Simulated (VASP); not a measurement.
# LaTl (Pm-3m) in VASP: notebook

The runs below take LaTl through electric field gradients, with PBEsol.

All numbers are computed with VASP 6.6.1; they aren't measurements. Logs are shortened: lines on timing, memory, paths and dates and some standing lists are left out, and cuts for length are marked.

### Step 1. The cell of the first run

Symmetry: Pm-3m, No. 221, cubic system. Conventional cell: a = 3.883 Å, b = 3.883 Å, c = 3.883 Å, α = 90.00°, β = 90.00°, γ = 90.00°. Within 4.4 Å of La (site symmetry m-3m) lie 8 Tl at 3.36 Å and 6 La at 3.88 Å. Tl (site symmetry m-3m) has 8 La at 3.36 Å and 6 Tl at 3.88 Å within 4.4 Å.

### Step 2. Electric field gradients, PBEsol (29.27 Å³/atom)

INCAR

```
SYSTEM = LaTl
PREC = Accurate
ENCUT = 520
EDIFF = 1E-8
ISMEAR = -1
SIGMA = 0.05
LREAL = .FALSE.
LASPH = .TRUE.
NELM = 100
ALGO = Normal
ISIF = 2
LWAVE = .FALSE.
LCHARG = .FALSE.
GGA = PS
LEFG = .TRUE.
NBANDS = 19
```

KPOINTS

```
regular mesh
0
G
  10 10 10
  0 0 0
```

POSCAR

```
LaTl
1.0
    3.8828042898      0.0000000000      0.0000000000
    0.0000000000      3.8828042898      0.0000000000
    0.0000000000      0.0000000000      3.8828042898
La Tl
1 1
Direct
    0.0000000000      0.0000000000      0.0000000000
    0.5000000000      0.5000000000      0.5000000000
```

Potentials or basis: VASP PAW PBE potentials, release 64 (La, Tl_d).

Run with:

```sh
cat potpaw_PBE.64/La/POTCAR potpaw_PBE.64/Tl_d/POTCAR > POTCAR
mpirun -np 1 vasp_std > vasp.out
```

OUTCAR:

```text
SYSTEM = LaTl
   PREC = Accurate
   ENCUT = 520
   EDIFF = 1E-8
   ISMEAR = -1
   LREAL = .FALSE.
   LASPH = .TRUE.
   NELM = 100
   ISIF = 2
   GGA = PS

 ion  position               nearest neighbor table
   1  0.000  0.000  0.000-   2 3.36   2 3.36   2 3.36   2 3.36   2 3.36   2 3.36   2 3.36   2 3.36

   2  0.500  0.500  0.500-   1 3.36   1 3.36   1 3.36   1 3.36   1 3.36   1 3.36   1 3.36   1 3.36

  LATTYP: Found a simple cubic cell.
 ALAT       =     3.8828042898

  Lattice vectors:

 A1 = (   3.8828042898,   0.0000000000,   0.0000000000)
 A2 = (   0.0000000000,   3.8828042898,   0.0000000000)
 A3 = (   0.0000000000,   0.0000000000,   3.8828042898)

Analysis of symmetry for initial positions (statically):
=====================================================================
 Subroutine PRICEL returns:
 Original cell was already a primitive cell.

 Routine SETGRP: Setting up the symmetry group for a
 simple cubic supercell.

 Subroutine GETGRP returns: Found 48 space group operations
 (whereof 48 operations were pure point group operations)
 out of a pool of 48 trial point group operations.

The static configuration has the point symmetry O_h .

Analysis of symmetry for dynamics (positions and initial velocities):
=====================================================================
 Subroutine PRICEL returns:
 Original cell was already a primitive cell.

 Routine SETGRP: Setting up the symmetry group for a
 simple cubic supercell.

 Subroutine GETGRP returns: Found 48 space group operations
 (whereof 48 operations were pure point group operations)
 out of a pool of 48 trial point group operations.

The dynamic configuration has the point symmetry O_h .

 Subroutine INISYM returns: Found 48 space group operations
 (whereof 48 operations are pure point group operations),
 and found     1 'primitive' translations

----------------------------------------------------------------------------------------

                                     Primitive cell

  volume of cell :      58.5378

  direct lattice vectors                    reciprocal lattice vectors
     3.882804290  0.000000000  0.000000000     0.257545816  0.000000000  0.000000000
     0.000000000  3.882804290  0.000000000     0.000000000  0.257545816  0.000000000
     0.000000000  0.000000000  3.882804290     0.000000000  0.000000000  0.257545816

  length of vectors
     3.882804290  3.882804290  3.882804290     0.257545816  0.257545816  0.257545816

  position of ions in fractional coordinates (direct lattice)
     0.000000000  0.000000000  0.000000000
     0.500000000  0.500000000  0.500000000

  ion indices of the primitive-cell ions
   primitive index   ion index
                 1           1
                 2           2

----------------------------------------------------------------------------------------

 KPOINTS: regular mesh

Automatic generation of k-mesh.
 Grid dimensions read from file:
 generate k-points for:   10   10   10

 Generating k-lattice:

  Cartesian coordinates                     Fractional coordinates (reciprocal lattice)
     0.025754582  0.000000000  0.000000000     0.100000000  0.000000000  0.000000000
     0.000000000  0.025754582  0.000000000     0.000000000  0.100000000  0.000000000
     0.000000000  0.000000000  0.025754582     0.000000000  0.000000000  0.100000000

  Length of vectors
     0.025754582  0.025754582  0.025754582

  Shift w.r.t. Gamma in fractional coordinates (k-lattice)
     0.000000000  0.000000000  0.000000000

 Subroutine IBZKPT returns following result:
 ===========================================

 Found     56 irreducible k-points:

 Following reciprocal coordinates:
            Coordinates               Weight
  0.000000  0.000000  0.000000      1.000000
  0.100000  0.000000  0.000000      6.000000
  0.200000  0.000000  0.000000      6.000000
  0.300000  0.000000  0.000000      6.000000
  0.400000  0.000000  0.000000      6.000000
  0.500000  0.000000  0.000000      3.000000
[... 16 lines left out ...]
  0.200000  0.100000  0.100000     24.000000
  0.300000  0.100000  0.100000     24.000000
 [... further k-points ...]
   k-points           NKPTS =     56   k-points in BZ     NKDIM =     56   number of bands    NBANDS=     19
   number of dos      NEDOS =    301   number of ions     NIONS =      2
   total plane-waves  NPLWV =  27000
   dimension x,y,z NGX =    30 NGY =   30 NGZ =   30
   dimension x,y,z NGXF=    60 NGYF=   60 NGZF=   60
   ions per type =               1   1
   NGX,Y,Z   is equivalent  to a cutoff of  12.84, 12.84, 12.84 a.u.
   NGXF,Y,Z  is equivalent  to a cutoff of  25.69, 25.69, 25.69 a.u.
 SYSTEM =  LaTl
   PREC   = accura    normal or accurate (medium, high low for compatibility)
   ISTART =      0    job   : 0-new  1-cont  2-samecut
   ICHARG =      2    charge: 1-file 2-atom 10-const
   ISPIN  =      1    spin polarized calculation?
   LNONCOLLINEAR =      F non collinear calculations
   LSORBIT =      F    spin-orbit coupling
   LASPH  =      T    aspherical Exc in radial PAW
   ENCUT  =  520.0 eV  38.22 Ry    6.18 a.u.   7.22  7.22  7.22*2*pi/ulx,y,z
   NELM   =    100;   NELMIN=  2; NELMDL= -5     # of ELM steps
   EDIFF  = 0.1E-07   stopping-criterion for ELM
   LREAL  =      F    real-space projection
   EDIFFG = 0.1E-06   stopping-criterion for IOM
   NSW    =      0    number of steps for IOM
   IBRION =     -1    ionic relax: 0-MD 1-quasi-New 2-CG
   NFREE  =      0    steps in history (QN), initial steepest desc. (CG)
   ISIF   =      2    stress and relaxation
   ISYM   =      2    0-nonsym 1-usesym 2-fastsym
   POTIM  = 0.5000    time-step for ionic-motion
   TEBEG  =    0.0;   TEEND  =   0.0 temperature during run
   PSTRESS=    0.0 pullay stress
   NELECT =      24.0000    total number of electrons
   NUPDOWN=      -1.0000    fix difference up-down
   EMIN   =  10.00;   EMAX   =-10.00  energy-range for DOS
   EFERMI =   0.00;   METHOD = LEGACY
   ISMEAR =    -1;   SIGMA  =   0.05  broadening in eV -4-tet -1-fermi 0-gaus
   EFERMI_NEDOS =   21; number of points for ismear=-14 and -15
   IALGO  =     38    algorithm
   IMIX   =      4    mixing-type and parameters
     AMIX     =   0.40;   BMIX     =  1.00
     AMIX_MAG =   1.60;   BMIX_MAG =  1.00
  volume/ion in A,a.u.               =      29.27       197.52
  Fermi-wavevector in a.u.,A,eV,Ry     =   1.216185  2.298257 20.124468  1.479107
  Thomas-Fermi vector in A             =   2.351548
   LORBIT       =      0    0 simple, 1 ext, 2 COOP (PROOUT), +10 PAW based schemes
   GGA     = PS    functional components
   LHFCALC =     F    Hartree Fock is set to
   AEXX    =    0.0000 exact exchange contribution
   IVDW    =     0    specifies the selected vdW correction
   LEPSILON=     F    determine dielectric tensor
   LRPA    =     F    only Hartree local field effects (RPA)
 non-spin polarized calculation
  energy-cutoff  :      520.00
  volume of cell :       58.54
 maximum number of plane-waves:      1600
 NGX is ok and might be reduce to    30
   NGX = 15   NGY = 15   NGZ = 15

 number of electron      23.9999996 magnetization

 Free energy of the ion-electron system (eV)
  ---------------------------------------------------
  ext. energy  EPLUGINS =         0.00000000
  ---------------------------------------------------
  free energy    TOTEN  =        -8.90516433 eV

  energy without entropy =       -8.89187580  energy(sigma->0) =       -8.89852006

 E-fermi :   8.3366     XC(G=0): -10.5153

 val. band max:        8.3313694552   @ k =   0.4000   0.1000   0.0000
 cond. band min:       8.3385945354   @ k =   0.4000   0.1000   0.1000
 fundamental gap:      0.0072250802
 Fermi energy:         8.3366254295

 k-point     1 :       0.0000    0.0000    0.0000
  band No.  band energies     occupation
      1     -24.4781      2.00000
      2      -7.9512      2.00000
      3      -7.9512      2.00000
      4      -7.9512      2.00000
      5      -3.0808      2.00000
      6      -3.0808      2.00000
[... 11 lines left out ...]
     18      10.2348      0.00000
     19      10.4500      0.00000

 k-point     2 :       0.1000    0.0000    0.0000
  band No.  band energies     occupation
      1     -24.4736      2.00000
      2      -8.0250      2.00000
      3      -7.9486      2.00000
      4      -7.9486      2.00000
      5      -3.0776      2.00000
      6      -3.0552      2.00000
[... 476 lines left out ...]
 k-point    24 :       0.3000    0.1000    0.1000
  band No.  band energies     occupation
      1     -24.4380      2.00000
      2      -8.4034      2.00000
      3      -7.9886      2.00000
      4      -7.9873      2.00000
      5      -3.0270      2.00000
      6      -2.9394      2.00000
[... 11 lines left out ...]
     18      10.3237      0.00000
     19      10.4455      0.00000

 [... further k-points ...]

------------------------ aborting loop because EDIFF is reached ----------------------------------------

  FORCE on cell =-STRESS in cart. coord.  units (eV):
  Direction    XX          YY          ZZ          XY          YZ          ZX
  --------------------------------------------------------------------------------------
  -------------------------------------------------------------------------------------
  Total        0.5701027      0.5701027      0.5701027     -0.0000000      0.0000000     -0.0000000
  in kB       15.6036862     15.6036862     15.6036862     -0.0000000      0.0000000     -0.0000000
  external PRESSURE =      15.6036862 kB  Pullay stress =       0.0000000 kB

 VOLUME and BASIS-vectors are now :
 -----------------------------------------------------------------------------
  energy-cutoff  :      520.00
  volume of cell :       58.54
      direct lattice vectors                 reciprocal lattice vectors
     3.882804290  0.000000000  0.000000000     0.257545816  0.000000000  0.000000000
     0.000000000  3.882804290  0.000000000     0.000000000  0.257545816  0.000000000
     0.000000000  0.000000000  3.882804290     0.000000000  0.000000000  0.257545816

 POSITION                                       TOTAL-FORCE (eV/Angst)
 -----------------------------------------------------------------------------------
      0.00000      0.00000      0.00000         0.000000      0.000000      0.000000
      1.94140      1.94140      1.94140         0.000000      0.000000      0.000000
 -----------------------------------------------------------------------------------
    total drift:                                0.000000      0.000000      0.000000

  FREE ENERGIE OF THE ION-ELECTRON SYSTEM (eV)
  ---------------------------------------------------
  free  energy   TOTEN  =        -8.9051643267 eV

  energy  without entropy=       -8.8918758025  energy(sigma->0) =       -8.89852006

 Electric field gradients (V/A^2)
---------------------------------------------------------------------
 ion       V_xx      V_yy      V_zz      V_xy      V_xz      V_yz
---------------------------------------------------------------------
   1      -0.000    -0.000    -0.000    -0.000    -0.000     0.000
   2      -0.000    -0.000    -0.000     0.000     0.000     0.000
---------------------------------------------------------------------

 Electric field gradients after diagonalization (V/A^2)
 (convention: |V_zz| > |V_xx| > |V_yy|)
----------------------------------------------------------------------
 ion       V_xx      V_yy      V_zz     asymmetry (V_yy - V_xx)/ V_zz
----------------------------------------------------------------------
   1      -0.000    -0.000    -0.000      -0.040
   2      -0.000    -0.000    -0.000      -0.019
----------------------------------------------------------------------

           NMR quadrupolar parameters

 Cq : quadrupolar parameter    Cq=e*Q*V_zz/h
 eta: asymmetry parameters     (V_yy - V_xx)/ V_zz
 Q  : nuclear electric quadrupole moment in mb (millibarn)
----------------------------------------------------------------------
 ion       Cq(MHz)       eta       Q (mb)
----------------------------------------------------------------------
   1      -0.000      -0.040       1.000
   2      -0.000      -0.019       1.000
----------------------------------------------------------------------
```

Run time: 2.2 min. Hardware: 1 thread of Intel Xeon 8259CL, shared host; peak memory 0.23 GiB.

What came out:

- Free energy: -8.9052 eV
- Pressure: 1.6 GPa
- Band gap on the k mesh: zero (bands 12 and 13 overlap by 2.69 eV)
- Largest electric field gradient by atom: zero within the noise of the run

Levels at points of the mesh, in eV from the Fermi level:
```tsv
k point	band 8	band 9	band 10	band 11	band 12	band 13	band 14	band 15	band 16	band 17
(0.00, 0.00, 0.00)	-11.25	-11.25	-8.13	-0.29	-0.29	1.58	1.58	1.58	1.90	1.90
(0.50, 0.00, 0.00)	-11.22	-11.15	-6.03	-3.19	-0.08	0.57	0.57	1.71	1.84	2.00
(0.50, 0.50, 0.00)	-11.31	-11.05	-6.39	-0.38	-0.38	0.28	1.63	1.85	1.85	2.23
(0.50, 0.50, 0.50)	-11.04	-11.04	-4.68	-2.56	-2.56	-2.56	1.93	1.93	1.93	2.18
```

Caveat: the PAW data sets were made with another functional, which shifts forces and pressure a little; spin-orbit coupling is left out, which moves the levels of the heavy elements.

### Step 3. Electric field gradients, PBEsol (30.18 Å³/atom)

This run uses another cell than the first one, of 30.18 Å³/atom.

INCAR

```
SYSTEM = LaTl
ALGO = Normal ; EDIFF = 1E-8
ENCUT = 520 ; GGA = PS
ISIF = 2 ; ISMEAR = -1
LASPH = .TRUE. ; LCHARG = .FALSE.
LEFG = .TRUE. ; LREAL = .FALSE.
LWAVE = .FALSE. ; NBANDS = 19
NELM = 80 ; PREC = Accurate
SIGMA = 0.05
```

KPOINTS

```
k-points
0
G
  10 10 10
  0 0 0
```

POSCAR

```
LaTl
1.0
    3.9228360221      0.0000000000      0.0000000000
    0.0000000000      3.9228360221      0.0000000000
    0.0000000000      0.0000000000      3.9228360221
La Tl
1 1
Direct
    0.0000000000      0.0000000000      0.0000000000
    0.5000000000      0.5000000000      0.5000000000
```

Potentials or basis: VASP PAW PBE potentials, release 64 (La, Tl_d).

Run with:

```sh
cat potpaw_PBE.64/La/POTCAR potpaw_PBE.64/Tl_d/POTCAR > POTCAR
mpirun -np 1 vasp_std > vasp.out
```

OUTCAR:

```text
SYSTEM = LaTl
   EDIFF = 1E-8
   ENCUT = 520
   GGA = PS
   ISIF = 2
   ISMEAR = -1
   LASPH = .TRUE.
   LREAL = .FALSE.
   NELM = 80
   PREC = Accurate

 ion  position               nearest neighbor table
   1  0.000  0.000  0.000-   2 3.40   2 3.40   2 3.40   2 3.40   2 3.40   2 3.40   2 3.40   2 3.40

   2  0.500  0.500  0.500-   1 3.40   1 3.40   1 3.40   1 3.40   1 3.40   1 3.40   1 3.40   1 3.40

  LATTYP: Found a simple cubic cell.
 ALAT       =     3.9228360221

  Lattice vectors:

 A1 = (   3.9228360221,   0.0000000000,   0.0000000000)
[... 742 lines left out ...]
  free  energy   TOTEN  =        -8.9131798398 eV

  energy  without entropy=       -8.9003595762  energy(sigma->0) =       -8.90676971

 Electric field gradients (V/A^2)
---------------------------------------------------------------------
 ion       V_xx      V_yy      V_zz      V_xy      V_xz      V_yz
---------------------------------------------------------------------
   1      -0.000    -0.000    -0.000     0.000    -0.000    -0.000
   2      -0.000    -0.000     0.000    -0.000    -0.000     0.000
---------------------------------------------------------------------

 Electric field gradients after diagonalization (V/A^2)
 (convention: |V_zz| > |V_xx| > |V_yy|)
----------------------------------------------------------------------
 ion       V_xx      V_yy      V_zz     asymmetry (V_yy - V_xx)/ V_zz
----------------------------------------------------------------------
   1      -0.000    -0.000    -0.000      -0.058
   2       0.000    -0.000    -0.000       1.405
----------------------------------------------------------------------

           NMR quadrupolar parameters

 Cq : quadrupolar parameter    Cq=e*Q*V_zz/h
 eta: asymmetry parameters     (V_yy - V_xx)/ V_zz
 Q  : nuclear electric quadrupole moment in mb (millibarn)
----------------------------------------------------------------------
 ion       Cq(MHz)       eta       Q (mb)
----------------------------------------------------------------------
   1      -0.000      -0.058       1.000
   2      -0.000       1.405       1.000
----------------------------------------------------------------------
```

OSZICAR:

```text
N       E                     dE             d eps       ncg     rms          rms(c)
DAV:   1     0.219905174709E+03    0.21991E+03   -0.98867E+03  2195   0.179E+03
DAV:   2     0.151059375231E+02   -0.20480E+03   -0.18660E+03  2675   0.280E+02
DAV:   3    -0.758539277738E+01   -0.22691E+02   -0.21274E+02  2838   0.129E+02
DAV:   4    -0.908862280642E+01   -0.15032E+01   -0.14453E+01  4044   0.244E+01
[... 10 lines left out ...]
DAV:  15    -0.891317986763E+01   -0.10777E-06   -0.41411E-06  2934   0.105E-02    0.423E-04
DAV:  16    -0.891317990435E+01   -0.36727E-07   -0.32490E-07  3462   0.337E-03    0.986E-04
DAV:  17    -0.891317986716E+01    0.37192E-07   -0.84366E-08  3058   0.161E-03    0.364E-04
DAV:  18    -0.891317984492E+01    0.22239E-07   -0.36081E-08  3599   0.101E-03    0.712E-05
DAV:  19    -0.891317983984E+01    0.50827E-08   -0.90435E-10  1505   0.207E-04
   1 F= -.89131798E+01 E0= -.89067697E+01  d E =-.128203E-01
```

Run time: 2.3 min. Hardware: 1 thread of Intel Xeon 8259CL, shared host; peak memory 0.23 GiB.

What came out:

- Free energy: -8.9132 eV
- Pressure: -0.2 GPa
- Band gap on the k mesh: zero (bands 12 and 13 overlap by 2.58 eV)
- Largest electric field gradient by atom: zero within the noise of the run

Caveat: the PAW data sets were made with another functional, which shifts forces and pressure a little; spin-orbit coupling is left out, which moves the levels of the heavy elements.

(Part 1 of 2 ends here.)
